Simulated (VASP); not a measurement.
# CrWN₂: spin-polarised run without U

CrWN₂, R3m (no. 160), 8 atoms in the cell. LDA; PAW potentials W_sv, Cr_pv, N (LDA set).

Form of DFT+U: none; U: none; Moments started: antiparallel.

## Input

INCAR:
```
ALGO = Normal ; AMIX = 0.2
AMIX_MAG = 0.8 ; BMIX = 1E-4
BMIX_MAG = 1E-4 ; EDIFF = 1E-6
ENCUT = 520 ; GGA = CA
ISIF = 2 ; ISMEAR = 0
ISPIN = 2 ; LASPH = T
LCHARG = F ; LMAXMIX = 4
LORBIT = 11 ; LREAL = F
LWAVE = F ; MAGMOM = 0 0 4 -4 0 0 0 0
NELM = 200 ; PREC = Accurate
SIGMA = 0.05 ; VOSKOWN = 1
```

KPOINTS:
```
k-points
0
Gamma
  8 5 8
```

POSCAR:
```
CrWN2
1.0
   -2.8569137122      0.0000000000      0.0000000000
    0.0000000000     -4.9483197024      0.0000000000
    1.4284568561      0.8247199504      5.3295469576
W Cr N
2 2 4
Direct
    0.5024180000      0.5008060000      0.0048360000
    0.0024180000      0.0008060000      0.0048360000
    0.7518590000      0.5839530000      0.5037180000
    0.2518590000      0.0839530000      0.5037180000
    0.6289480000      0.8763160000      0.2578960000
    0.1289480000      0.3763160000      0.2578960000
    0.3745735000      0.7915245000      0.7491470000
    0.8745735000      0.2915245000      0.7491470000
```

Commands:
```
cat potpaw_LDA.64/W_sv/POTCAR potpaw_LDA.64/Cr_pv/POTCAR potpaw_LDA.64/N/POTCAR > POTCAR
mpirun -np 4 vasp_std > vasp.out
```

## Result

- Gap (eV): 0.00
- Largest site moment (muB): 2.08

The moments started antiparallel.

Limits: The cell is the same for all forms and was relaxed for none; one set of starting moments was run, so another spin state or magnetic order may lie lower.

VASP 6.6.1 took 216 s on 4 cores (Intel Xeon Platinum 8259CL @ 2.50GHz (Skylake/Cascade Lake)), a shared host.
